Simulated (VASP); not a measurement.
# Cs2NaScCl6 (I4/mmm) in VASP: single point with PBEsol

Aim: the single point of Cs2NaScCl6 with PBEsol.

Everything below comes from runs of VASP 6.6.1. Logs are shortened: lines on timing, memory, paths and dates and some standing lists are left out, and cuts for length are marked.

## 1. The cell of the first run

It takes space group I4/mmm (No. 139, tetragonal). Conventional cell: a = 7.369 Å, b = 7.369 Å, c = 10.421 Å, α = 90.00°, β = 90.00°, γ = 90.00°. Cs (site symmetry -4m2) has 12 Cl at 3.69 Å and 4 Na at 4.51 Å and 4 Sc at 4.51 Å within 4.8 Å. Na (site symmetry 4/mmm) has 6 Cl at 2.68 to 2.77 Å within 3.5 Å. Sc (site symmetry 4/mmm) has 6 Cl at 2.44 to 2.53 Å within 3.2 Å. Cl (site symmetry m2m) has 1 Sc at 2.44 Å and 1 Na at 2.77 Å within 3.2 Å. Cl (site symmetry 4mm) has 1 Sc at 2.53 Å and 1 Na at 2.68 Å within 3.3 Å.

## 2. Single point, PBEsol (atoms displaced along a vibrational mode)

File INCAR:

```
PREC     = Accurate       # precision mode
ENCUT    = 520            # plane-wave cutoff, eV
EDIFF    = 1E-7           # SCF threshold, eV
ISMEAR   = 0              # smearing method
SIGMA    = 0.05           # smearing width, eV
LREAL    = F              # projectors in reciprocal space
LASPH    = T              # aspherical terms in the spheres
NELM     = 80             # most SCF steps
ALGO     = Normal         # electronic algorithm
ISIF     = 2              # what is computed and relaxed
LWAVE    = F              # write WAVECAR
LCHARG   = F              # write CHGCAR
GGA      = PS             # functional
NBANDS   = 50             # bands
```

File KPOINTS:

```
regular mesh
0
Gamma
  4 4 4
```

File POSCAR:

```
Cs2NaScCl6
1.0
    0.0000000000      5.2105219256      5.2105219256
    5.2105219256      0.0000000000      5.2105219256
    5.2105219256      5.2105219256      0.0000000000
Cs Na Sc Cl
2 1 1 6
Direct
    0.7500000000      0.7500000000      0.7500000000
    0.2500000000      0.2500000000      0.2500000000
    0.5000000000      0.5000000000      0.5000000000
    0.0000000000      0.0000000000      0.0000000000
    0.7657789683      0.2342210317      0.2342210317
    0.2342210317      0.2342210317      0.7657789683
    0.2342210317      0.7657789683      0.7657789683
    0.2428574026      0.7571425974      0.2428574026
    0.7571425974      0.2428574026      0.7571425974
    0.7657789683      0.7657789683      0.2342210317
```

Potentials or basis: VASP PAW PBE potentials, release 64 (Cs_sv, Na_pv, Sc_sv, Cl).

On the command line:

```bash
$ cat potpaw_PBE.64/Cs_sv/POTCAR potpaw_PBE.64/Na_pv/POTCAR potpaw_PBE.64/Sc_sv/POTCAR potpaw_PBE.64/Cl/POTCAR > POTCAR
$ mpirun -np 1 vasp_std > vasp.out
```

OUTCAR:

```text
PREC = Accurate
   ENCUT = 520
   EDIFF = 1E-7
   ISMEAR = 0
   LREAL = F
   LASPH = T
   NELM = 80
   ISIF = 2
   GGA = PS

 ion  position               nearest neighbor table
   1  0.750  0.750  0.750-
   2  0.250  0.250  0.250-
   3  0.500  0.500  0.500-   8 2.68   9 2.68
   4  0.000  0.000  0.000-   5 2.44   6 2.44   7 2.44  10 2.44   9 2.53   8 2.53
   5  0.766  0.234  0.234-   4 2.44
   6  0.234  0.234  0.766-   4 2.44
   7  0.234  0.766  0.766-   4 2.44
   8  0.243  0.757  0.243-   4 2.53   3 2.68
   9  0.757  0.243  0.757-   4 2.53   3 2.68
  10  0.766  0.766  0.234-   4 2.44

  LATTYP: Found a face centered cubic cell.
 ALAT       =    10.4210438512

  Lattice vectors:

 A1 = (   0.0000000000,   5.2105219256,   5.2105219256)
 A2 = (   5.2105219256,   0.0000000000,   5.2105219256)
 A3 = (   5.2105219256,   5.2105219256,   0.0000000000)

Analysis of symmetry for initial positions (statically):
=====================================================================
 Subroutine PRICEL returns:
 Original cell was already a primitive cell.

 Routine SETGRP: Setting up the symmetry group for a
 face centered cubic supercell.

 Subroutine GETGRP returns: Found 16 space group operations
 (whereof 16 operations were pure point group operations)
 out of a pool of 48 trial point group operations.

The static configuration has the point symmetry D_4h.

Analysis of symmetry for dynamics (positions and initial velocities):
=====================================================================
 Subroutine PRICEL returns:
 Original cell was already a primitive cell.

 Routine SETGRP: Setting up the symmetry group for a
 face centered cubic supercell.

 Subroutine GETGRP returns: Found 16 space group operations
 (whereof 16 operations were pure point group operations)
 out of a pool of 48 trial point group operations.

The dynamic configuration has the point symmetry D_4h.

 Subroutine INISYM returns: Found 16 space group operations
 (whereof 16 operations are pure point group operations),
 and found     1 'primitive' translations

----------------------------------------------------------------------------------------

                                     Primitive cell

  volume of cell :     282.9265

  direct lattice vectors                    reciprocal lattice vectors
     0.000000000  5.210521926  5.210521926    -0.095959677  0.095959677  0.095959677
     5.210521926  0.000000000  5.210521926     0.095959677 -0.095959677  0.095959677
     5.210521926  5.210521926  0.000000000     0.095959677  0.095959677 -0.095959677

  length of vectors
     7.368790774  7.368790774  7.368790774     0.166207036  0.166207036  0.166207036

  position of ions in fractional coordinates (direct lattice)
     0.750000000  0.750000000  0.750000000
     0.250000000  0.250000000  0.250000000
     0.500000000  0.500000000  0.500000000
     0.000000000  0.000000000  0.000000000
     0.765778968  0.234221032  0.234221032
     0.234221032  0.234221032  0.765778968
     0.234221032  0.765778968  0.765778968
     0.242857403  0.757142597  0.242857403
     0.757142597  0.242857403  0.757142597
     0.765778968  0.765778968  0.234221032

  ion indices of the primitive-cell ions
   primitive index   ion index
                 1           1
                 2           2
                 3           3
                 4           4
                 5           5
                 6           6
                 7           7
                 8           8
                 9           9
                10          10

----------------------------------------------------------------------------------------

 KPOINTS: regular mesh

Automatic generation of k-mesh.
 Grid dimensions read from file:
 generate k-points for:    4    4    4

 Generating k-lattice:

  Cartesian coordinates                     Fractional coordinates (reciprocal lattice)
    -0.023989919  0.023989919  0.023989919     0.250000000  0.000000000  0.000000000
     0.023989919 -0.023989919  0.023989919     0.000000000  0.250000000  0.000000000
     0.023989919  0.023989919 -0.023989919     0.000000000  0.000000000  0.250000000

  Length of vectors
     0.041551759  0.041551759  0.041551759

  Shift w.r.t. Gamma in fractional coordinates (k-lattice)
     0.000000000  0.000000000  0.000000000

 Subroutine IBZKPT returns following result:
 ===========================================

 Found     13 irreducible k-points:

 Following reciprocal coordinates:
            Coordinates               Weight
  0.000000  0.000000  0.000000      1.000000
  0.250000  0.000000  0.000000      8.000000
  0.500000  0.000000  0.000000      4.000000
  0.250000  0.250000  0.000000      4.000000
  0.250000  0.000000  0.250000      2.000000
  0.500000  0.250000  0.000000     16.000000
  0.250000  0.000000  0.500000      8.000000
 -0.250000  0.250000  0.000000      8.000000
  0.250000  0.000000 -0.250000      4.000000
  0.500000  0.500000  0.000000      2.000000
  0.500000  0.000000  0.500000      1.000000
 -0.250000  0.500000  0.250000      2.000000
  0.250000 -0.250000  0.500000      4.000000
   k-points           NKPTS =     13   k-points in BZ     NKDIM =     13   number of bands    NBANDS=     50
   number of dos      NEDOS =    301   number of ions     NIONS =     10
   total plane-waves  NPLWV = 175616
   dimension x,y,z NGX =    56 NGY =   56 NGZ =   56
   dimension x,y,z NGXF=   112 NGYF=  112 NGZF=  112
   ions per type =               2   1   1   6
   NGX,Y,Z   is equivalent  to a cutoff of  12.63, 12.63, 12.63 a.u.
   NGXF,Y,Z  is equivalent  to a cutoff of  25.27, 25.27, 25.27 a.u.
 SYSTEM =  unknown system
   PREC   = accura    normal or accurate (medium, high low for compatibility)
   ISTART =      0    job   : 0-new  1-cont  2-samecut
   ICHARG =      2    charge: 1-file 2-atom 10-const
   ISPIN  =      1    spin polarized calculation?
   LNONCOLLINEAR =      F non collinear calculations
   LSORBIT =      F    spin-orbit coupling
   LASPH  =      T    aspherical Exc in radial PAW
   ENCUT  =  520.0 eV  38.22 Ry    6.18 a.u.  13.70 13.70 13.70*2*pi/ulx,y,z
   NELM   =     80;   NELMIN=  2; NELMDL= -5     # of ELM steps
   EDIFF  = 0.1E-06   stopping-criterion for ELM
   LREAL  =      F    real-space projection
   EDIFFG = 0.1E-05   stopping-criterion for IOM
   NSW    =      0    number of steps for IOM
   IBRION =     -1    ionic relax: 0-MD 1-quasi-New 2-CG
   NFREE  =      0    steps in history (QN), initial steepest desc. (CG)
   ISIF   =      2    stress and relaxation
   ISYM   =      2    0-nonsym 1-usesym 2-fastsym
   POTIM  = 0.5000    time-step for ionic-motion
   TEBEG  =    0.0;   TEEND  =   0.0 temperature during run
   PSTRESS=    0.0 pullay stress
   NELECT =      78.0000    total number of electrons
   NUPDOWN=      -1.0000    fix difference up-down
   EMIN   =  10.00;   EMAX   =-10.00  energy-range for DOS
   EFERMI =   0.00;   METHOD = LEGACY
   ISMEAR =     0;   SIGMA  =   0.05  broadening in eV -4-tet -1-fermi 0-gaus
   EFERMI_NEDOS =   21; number of points for ismear=-14 and -15
   IALGO  =     38    algorithm
   IMIX   =      4    mixing-type and parameters
     AMIX     =   0.40;   BMIX     =  1.00
     AMIX_MAG =   1.60;   BMIX_MAG =  1.00
  volume/ion in A,a.u.               =      28.29       190.93
  Fermi-wavevector in a.u.,A,eV,Ry     =   1.065488  2.013480 15.446207  1.135264
  Thomas-Fermi vector in A             =   2.201041
   LORBIT       =      0    0 simple, 1 ext, 2 COOP (PROOUT), +10 PAW based schemes
   GGA     = PS    functional components
   LHFCALC =     F    Hartree Fock is set to
   AEXX    =    0.0000 exact exchange contribution
   IVDW    =     0    specifies the selected vdW correction
   LEPSILON=     F    determine dielectric tensor
   LRPA    =     F    only Hartree local field effects (RPA)
 non-spin polarized calculation
 Gauss-broadening in eV      SIGMA  =   0.05
  energy-cutoff  :      520.00
  volume of cell :      282.93
 maximum number of plane-waves:      7648
 NGX is ok and might be reduce to    56
   NGX = 27   NGY = 27   NGZ = 27

 number of electron      78.0000007 magnetization

 Free energy of the ion-electron system (eV)
  ---------------------------------------------------
  ext. energy  EPLUGINS =         0.00000000
  ---------------------------------------------------
  free energy    TOTEN  =       -42.72258915 eV

  energy without entropy =      -42.72258915  energy(sigma->0) =      -42.72258915

 E-fermi :   0.0743     XC(G=0):  -8.5625

 val. band max:       -0.2345539815   @ k =   0.0000   0.0000   0.0000
 cond. band min:       3.7313450535   @ k =   0.2500   0.2500   0.0000
 fundamental gap:      3.9658990350
 Fermi energy:         0.0742938466

 k-point     1 :       0.0000    0.0000    0.0000
  band No.  band energies     occupation
      1     -48.0749      2.00000
      2     -26.8044      2.00000
      3     -26.8044      2.00000
      4     -26.7891      2.00000
      5     -21.3032      2.00000
      6     -21.3032      2.00000
[... 42 lines left out ...]
     49       6.6137      0.00000
     50       6.6514      0.00000

 k-point     2 :       0.2500    0.0000    0.0000
  band No.  band energies     occupation
      1     -48.0749      2.00000
      2     -26.8044      2.00000
      3     -26.8044      2.00000
      4     -26.7891      2.00000
      5     -21.3033      2.00000
      6     -21.3033      2.00000
[... 42 lines left out ...]
     49       7.1307      0.00000
     50       7.1448      0.00000

 k-point     3 :       0.5000    0.0000    0.0000
  band No.  band energies     occupation
      1     -48.0749      2.00000
      2     -26.8044      2.00000
      3     -26.8044      2.00000
      4     -26.7891      2.00000
      5     -21.3033      2.00000
      6     -21.3033      2.00000
[... 519 lines left out ...]
     49       7.8635      0.00000
     50       7.8912      0.00000

 k-point    13 :       0.2500   -0.2500    0.5000
  band No.  band energies     occupation
      1     -48.0749      2.00000
      2     -26.8044      2.00000
      3     -26.8044      2.00000
      4     -26.7891      2.00000
      5     -21.3033      2.00000
      6     -21.3033      2.00000
[... 42 lines left out ...]
     49       7.8231      0.00000
     50       7.8829      0.00000

------------------------ aborting loop because EDIFF is reached ----------------------------------------

  FORCE on cell =-STRESS in cart. coord.  units (eV):
  Direction    XX          YY          ZZ          XY          YZ          ZX
  --------------------------------------------------------------------------------------
  -------------------------------------------------------------------------------------
  Total        0.7011519     -0.8053596      0.7011519     -0.0000000      0.0000000      0.0000000
  in kB        3.9705351     -4.5606503      3.9705351     -0.0000000      0.0000000      0.0000000
  external PRESSURE =       1.1268066 kB  Pullay stress =       0.0000000 kB

 VOLUME and BASIS-vectors are now :
 -----------------------------------------------------------------------------
  energy-cutoff  :      520.00
  volume of cell :      282.93
      direct lattice vectors                 reciprocal lattice vectors
     0.000000000  5.210521926  5.210521926    -0.095959677  0.095959677  0.095959677
     5.210521926  0.000000000  5.210521926     0.095959677 -0.095959677  0.095959677
     5.210521926  5.210521926  0.000000000     0.095959677  0.095959677 -0.095959677

 POSITION                                       TOTAL-FORCE (eV/Angst)
 -----------------------------------------------------------------------------------
      7.81578      7.81578      7.81578         0.000000      0.000000     -0.000000
      2.60526      2.60526      2.60526         0.000000     -0.000000     -0.000000
      5.21052      5.21052      5.21052         0.000000      0.000000      0.000000
      0.00000      0.00000      0.00000         0.000000     -0.000000      0.000000
      2.44083      5.21052      5.21052         0.215910      0.000000      0.000000
      5.21052      5.21052      2.44083         0.000000      0.000000      0.215910
      7.98022      5.21052      5.21052        -0.215910      0.000000      0.000000
      5.21052      2.53083      5.21052         0.000000     -0.303582      0.000000
      5.21052      7.89022      5.21052         0.000000      0.303582      0.000000
      5.21052      5.21052      7.98022         0.000000      0.000000     -0.215910
 -----------------------------------------------------------------------------------
    total drift:                                0.000000      0.000000      0.000000

  FREE ENERGIE OF THE ION-ELECTRON SYSTEM (eV)
  ---------------------------------------------------
  free  energy   TOTEN  =       -42.7225891477 eV

  energy  without entropy=      -42.7225891477  energy(sigma->0) =      -42.72258915
```

Wall time 9.9 min (1 thread of Intel Xeon 8259CL, shared host); peak memory 0.53 GiB.

Results:

| Property | Result |
| --- | --- |
| Free energy | -42.7226 eV |
| Pressure | 0.1 GPa |
| Largest force | 0.304 eV/Å |
| Band gap on the k mesh | 3.97 eV |

Forces on the atoms (eV/Å):
```
Cs   0.000  0.000  0.000
Cs   0.000  0.000  0.000
Na   0.000  0.000  0.000
Sc   0.000  0.000  0.000
Cl   0.216  0.000  0.000
Cl   0.000  0.000  0.216
Cl  -0.216  0.000  0.000
Cl   0.000 -0.304  0.000
Cl   0.000  0.304  0.000
Cl   0.000  0.000 -0.216
```

Levels at points of the mesh, in eV from the valence-band top:
```
           k point  band 37  band 38  band 39  band 40  band 41  band 42
(0.00, 0.00, 0.00)    -0.03     0.00     0.00     3.97     3.97     4.00
(0.50, 0.00, 0.00)    -0.31    -0.31    -0.24     4.07     4.13     4.15
(0.50, 0.50, 0.00)    -0.47    -0.44    -0.02     3.97     4.28     4.31
(0.50, 0.00, 0.50)    -0.50    -0.50    -0.05     3.98     4.28     4.28
```

Caveat: the cell differs from its parent crystal (atoms displaced along a vibrational mode); the PAW data sets were made with another functional, which shifts forces and pressure a little; spin-orbit coupling is left out, which moves the levels of the heavy elements.
